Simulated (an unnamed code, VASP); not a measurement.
# Cross-check of Si2Ni between VASP and the unnamed code, part 2 of 2

Aim: how closely do two programs agree when they are given the same cell, functional and k mesh? The cell is taken from a series of runs on this material, whose earlier steps may have relaxed, scaled, displaced or heated it; both programs get it as it stands.

VASP 6.6.1 and the unnamed code.

So far: The starting structure; VASP: zone-centre phonons, PBEsol.

## (3) the unnamed code: zone-centre phonons, PBEsol

Level of this step: the unnamed code beside VASP: Kohn-Sham DFT, plane waves, PBEsol (unnamed code).

The unnamed code runs on its PAW soft_1 files.

The same cell, functional, mesh and smearing now go to the unnamed code, which takes its cutoff from its data sets.

input.yaml

```yaml
crystal:
  lattice:
    - [0.0, 2.8025854457, 2.5568463513]
    - [2.8025854457, 0.0, 2.5568463513]
    - [2.8025854457, 2.8025854457, 0.0]
  atoms:
    - { symbol: Si, position: [0.25, 0.25, 0.25] }
    - { symbol: Si, position: [0.75, 0.75, 0.75] }
    - { symbol: Ni, position: [0.0, 0.0, 0.0] }
kpoints:
  mp_grid: { grid: [16, 16, 16] }
hamiltonian:
  xc: pbesol
  pseudopotentials: { kind: paw, paw: { folder: soft_1 }, xc_functional: pbe }
scf:
  occupations: { method: methfessel_paxton, width: 0.2 }
output:
  eigenvalues: true
phonons:
  method: dfpt
```

Launch:

```
$ dft run input.yaml --threads 4 --pin off --max-ram 10240MiB --backend cpu --events-out ev --progress --plain --runs-dir out
```

Numbers of over 12 decimals in the logs are rounded to 6 here.

Log:

```text
zone centre: on kpoints.mp_grid the ground state, and the responses unless they are solved on pairs of k-points, stand on 621 of the mesh's 4096 k-points, reduced under 4 symmetry operations, with k and −k counted as one. Each operation leaves every solved displacement unchanged or reverses it
Engine: dft, x86_64-unknown-linux-gnu
Pseudopotentials: kind: paw
Pseudopotential: Si, paw, valence charge 4, recommended cutoff 420 eV (normal), soft_1/Si.paw
Pseudopotential: Ni, paw, valence charge 18, recommended cutoff 420 eV (normal), soft_1/Ni.paw
Functional definition: PBEsol
  exchange = pbesol_x
  correlation = pbesol_c
Crystal: 3 atoms, lattice volume = 40.165 Å³
Basis set: ecut = 420 eV, 805 PW (Γ), exchange–correlation on 54×54×54 points (8 copies of the dense FFT grid, shifted against one another)
Bands: 17, of which v1, the nominal top of the filled ones, is band 13 counted from 1 (12 counted from 0)
Symmetry: 16 space group operations
k-points: 621 of 4096 (irreducible under 4 space group operations, time reversal used)
Non-local potential: Si, projectors of the file, l = 0: 2, l = 1: 2, l = 2: 1
Non-local potential: Ni, projectors of the file, l = 0: 3, l = 1: 2, l = 2: 3, l = 3: 1
PAW form: soft (Blöchl's): semilocal exchange-correlation on the pseudo side does not see the compensation charge
PAW frozen core: Si, regenerated for the run's functional, and the local potential with it (the file was generated under x = pbe(κ = 0.804, μ = 0.219515), c = pbe(β = 0.066725))
PAW frozen core: Ni, regenerated for the run's functional, and the local potential with it (the file was generated under x = pbe(κ = 0.804, μ = 0.219515), c = pbe(β = 0.066725))
PAW one-centre angular grid: Si, 110 points (default); XC on 64 Gauss nodes
PAW one-centre angular grid: Ni, 590 points (default); XC on 64 Gauss nodes
Initial density: superposition of atomic densities (chi_scale 0.1, normalization cell, long waves kept (reshape's long-wave potential 0.00 eV rms))
Initial wavefunctions: pseudopotential atomic-orbital guess
Functional: x = pbesol(κ = 0.804, μ = 0.123457), c = pbesol(β = 0.046)
SCF iter   1: F=—  HF=-7050.135053 eV  |F-HF|=—  |Δ(HF+E_count)|=         —  Δρ=8.76e-2  dr2=3.98e0  ethr=3.10e-3  ⟨swp⟩=5.4  Hψ=53912  notcnv=0
preconditioner: auto → Kerker (q_TF=auto, 2.538 Å⁻¹)  [metal: Δε(μ)=0.016 eV  Ē_g=8.674 eV  σ=0.200 eV  W_gap=0.07  n_scr=14 (ndim 8)  ℏωp=24.9 eV  f_vac=0.000  D(μ)=0.74/eV (n_scr^D=0)]
SCF iter   2: F=—  HF=-7049.609193 eV  |F-HF|=—  |Δ(HF+E_count)|=   5.26e-1  S|Δr|=    0.00e0  Δρ=3.82e-2  dr2=1.06e0  ethr=3.10e-3  ⟨swp⟩=2.8  Hψ=20708  notcnv=0  defer=12
SCF iter   3: F=—  HF=-7049.309248 eV  |F-HF|=—  |Δ(HF+E_count)|=   3.00e-1  S|Δr|=    0.00e0  Δρ=2.29e-2  dr2=2.34e-1  ethr=3.10e-3  ⟨swp⟩=2.9  Hψ=19838  notcnv=0  defer=12
SCF iter   4: F=—  HF=-7049.273551 eV  |F-HF|=—  |Δ(HF+E_count)|=   3.57e-2  S|Δr|=    0.00e0  Δρ=9.92e-3  dr2=2.89e-2  ethr=9.02e-4  ⟨swp⟩=2.0  Hψ=17441  notcnv=0  defer=10
SCF iter   5: F=—  HF=-7049.272915 eV  |F-HF|=—  |Δ(HF+E_count)|=   6.36e-4  S|Δr|=    0.00e0  Δρ=4.96e-3  dr2=8.95e-3  ethr=1.11e-4  ⟨swp⟩=2.1  Hψ=13851  notcnv=0  defer=8
SCF iter   6: F=—  HF=-7049.272362 eV  |F-HF|=—  |Δ(HF+E_count)|=   5.53e-4  S|Δr|=    0.00e0  Δρ=2.37e-3  dr2=2.21e-3  ethr=3.44e-5  ⟨swp⟩=1.0  Hψ=10549  notcnv=0  defer=8
SCF iter   7: F=—  HF=-7049.272124 eV  |F-HF|=—  |Δ(HF+E_count)|=   2.38e-4  S|Δr|=    0.00e0  Δρ=4.10e-4  dr2=7.03e-5  ethr=8.52e-6  ⟨swp⟩=1.0  Hψ=10595  notcnv=0  defer=8
SCF iter   8: F=—  HF=-7049.272123 eV  |F-HF|=—  |Δ(HF+E_count)|=   1.33e-6  S|Δr|=    0.00e0  Δρ=3.43e-5  dr2=5.60e-7  ethr=2.71e-7  ⟨swp⟩=2.2  Hψ=15106  notcnv=0  defer=8
SCF iter   9: F=—  HF=-7049.272136 eV  |F-HF|=—  |Δ(HF+E_count)|=   1.26e-5  S|Δr|=    0.00e0  Δρ=7.23e-6  dr2=1.54e-8  ethr=2.16e-9  ⟨swp⟩=2.1  Hψ=16842  notcnv=0  defer=8
SCF iter  10: F=—  HF=-7049.272136 eV  |F-HF|=—  |Δ(HF+E_count)|=   1.37e-9  S|Δr|=    0.00e0  Δρ=1.25e-6  dr2=4.49e-10  ethr=5.93e-11  ⟨swp⟩=2.5  Hψ=17502  notcnv=0  defer=8
SCF iter  11: F=—  HF=-7049.272136 eV  |F-HF|=—  |Δ(HF+E_count)|=  2.54e-10  S|Δr|=    0.00e0  Δρ=5.19e-7  dr2=9.47e-11  ethr=1.73e-12  ⟨swp⟩=2.1  Hψ=16787  notcnv=0  defer=8
SCF iter  12: F=-7049.272136 eV  HF=-7049.272136 eV  |F-HF|=1.82e-12  |Δ(HF+E_count)|=  3.64e-12  S|Δr|=    0.00e0  Δρ=7.38e-8  dr2=1.80e-12  ethr=1.00e-12  ⟨swp⟩=5.0  Hψ=49795  notcnv=0
the search or the solves at the SCF's close seem to have found levels that the self-consistency loop had missed (the run counts 2). By its estimate they hold under 1e-12 electrons; where the run keeps them, the occupations were computed again with them
SCF 1 converged in 12 iterations: F = -7049.272136 eV  dr2 = 1.80e-12
  greatest PAW one-centre occupation: 1.000 electrons in one spin orbital (limit 2), on the Ni atom at site 2 (counted from 0), in its partial waves of l = 1
DFPT response loops at Γ: preconditioner auto → Kerker (q_TF=auto, 2.538 Å⁻¹) (partly filled bands, converged f_vac=0.000); β = 1.00, the filter's whole step (`scf.mixing.beta` (0.50) is not read by the response loops under this deck's `scf.mixing.preconditioner`; to damp them name `kerker` or `kerker_dos`, under which they read `scf.mixing.beta`, and type it under 1.00, their step now; both keys bind the ground state too); Broyden in place of MSR1
SCF converged after 12 iterations
Stability not checked: this state was not tested for a lower state beside it, because cold or Methfessel-Paxton smearing, or corrected tetrahedra, fill the levels in a way that the test cannot read (fill_not_monotonic; see scf.lower_state_search)
Free energy (F): -7049.272136 eV
Harris-Foulkes:  -7049.272136 eV  (|F-HF|=1.82e-12)
Internal energy: -7049.271544 eV  (E = F + TS)
E sigma→0 (E₀):  -7049.271988 eV
Entropy (-TS):   -0.000591 eV (-0.197 meV/atom)
Fermi energy:    12.747804 eV
--- Per-component energies (eV) ---
  E_band       = -352.935532
  E_kinetic    = 428.227003
  E_local      = -4224.555339  (includes V_loc(G=0)·N_el)
  E_nonlocal   = -75.257243
  E_hartree    = 2179.858102
  E_xc         = -227.732683
  E_vxc        = -246.026131  (∫ρ·V_xc dr)
  E_paw        = -2614.384264  (= ΣΔE_a)
  E_vpaw       = -595.040960  (= ΣTr[D̂ρ^β])
  E_aug_tail   = 0.000849  (compensation charges beyond the density's cutoff)
  E_ewald      = -2515.688381
  E_core_change = 0.260411  (= ΣΔE_core)
  E_smearing   = -0.000591  (= −TS)
  E_closure    = 0.000000  (closes the sum)
  Σ components = -7049.272136   (vs F -7049.272136, Δ=0.00e0)
--- Band table (eV; the first three rows and the last of 621) ---
  k-point 0: bands = [... 9 lower, 9.5163, 12.4576, 13.7557, 14.7020, 14.7020, 14.9088, 14.9088, 15.6797]
  k-point 1: bands = [... 9 lower, 9.5046, 12.3841, 13.4439, 14.1969, 14.2484, 15.2218, 15.3434, 16.2014]
  k-point 2: bands = [... 9 lower, 9.4739, 11.8624, 13.3041, 13.6110, 13.7363, 15.3869, 15.4608, 16.5350]
  k-point 620: bands = [... 9 lower, 9.3334, 9.3334, 9.6126, 9.7760, 12.0141, 13.8255, 20.7439, 20.7439]
--- Phonons (Γ-DFPT): 4 representative perturbations + reference, on 621 of 4096 k-points (Σ response iterations 12) ---
  k mesh reduced under 4 symmetry operations, with k and −k counted as one. Each operation leaves every solved displacement unchanged or reverses it
  ASR residual: 4.159e-5 → 0.000e0 eV/Å²; symmetrization residual: 1.344e-6 eV/Å²
  ASR residual per site (eV/Å²): 4.70e-6 4.70e-6 4.16e-5
  Γ frequencies (cm⁻¹): 0.00 0.00 0.00 276.52 276.52 285.55 294.53 294.53 394.95
  non-analytic LO–TO correction: not included (Born effective charges unavailable; polar crystals: no LO–TO splitting at Γ)
```

It took 3 min on 4 threads of Intel Xeon at 2.50GHz (Skylake/Cascade Lake), shared host; peak memory 1.5 GiB.

## (4) Side by side

Known differences besides the potentials themselves: the data sets hold 26 valence electrons in the unnamed code (on its PAW soft_1 files) and 18 in VASP; the cutoff is 420 eV in the unnamed code and 600 eV in VASP; the unnamed code makes its cores anew for this functional, VASP keeps those of its PBE data sets. Total energies have different zeros and are not compared.

Compared:

| quantity | unnamed code | VASP | difference |
| --- | --- | --- | --- |
| optical mode 1 to 2 (cm⁻¹) | 276.5 | 276.4 | +0.03 % |
| optical mode 3 (cm⁻¹) | 285.6 | 286.0 | -0.16 % |
| optical mode 4 to 5 (cm⁻¹) | 294.5 | 295.6 | -0.35 % |
| optical mode 6 (cm⁻¹) | 394.9 | 395.7 | -0.19 % |

Modes are paired by rising frequency, not by their patterns, so a pair may set unlike modes beside each other; they are those without the splitting of longitudinal modes.

## (5) Results

| Quantity | Value |
| --- | --- |
| r.m.s. difference of the optical zone-centre modes, each program's sorted by frequency (zone-centre phonons, PBEsol) | 0.69 cm⁻¹ |

The r.m.s. difference of the optical zone-centre modes, each program's sorted by frequency is 0.69 cm⁻¹ (zone-centre phonons, PBEsol). The data sets hold unlike numbers of valence electrons (26 in the unnamed code and 18 in VASP), so part of the differences may come from the potentials. How closely two codes agree says nothing of how well the functional describes the real material.

[Lines on the potential files, build, host, timing and source positions are cut from VASP's logs without a mark.]

[Logs are printed without paths, hosts, clocks, repeated set-up lines and the standing remarks that a program may print on its own settings, such as how far it seeks lower states.]

[Hosts, paths, dates, database ids (printed as entryN), source tags and the programs' standing remarks are cut or masked in the printed files.]

[VASP runs that did not converge can be left out without a line of their own.]
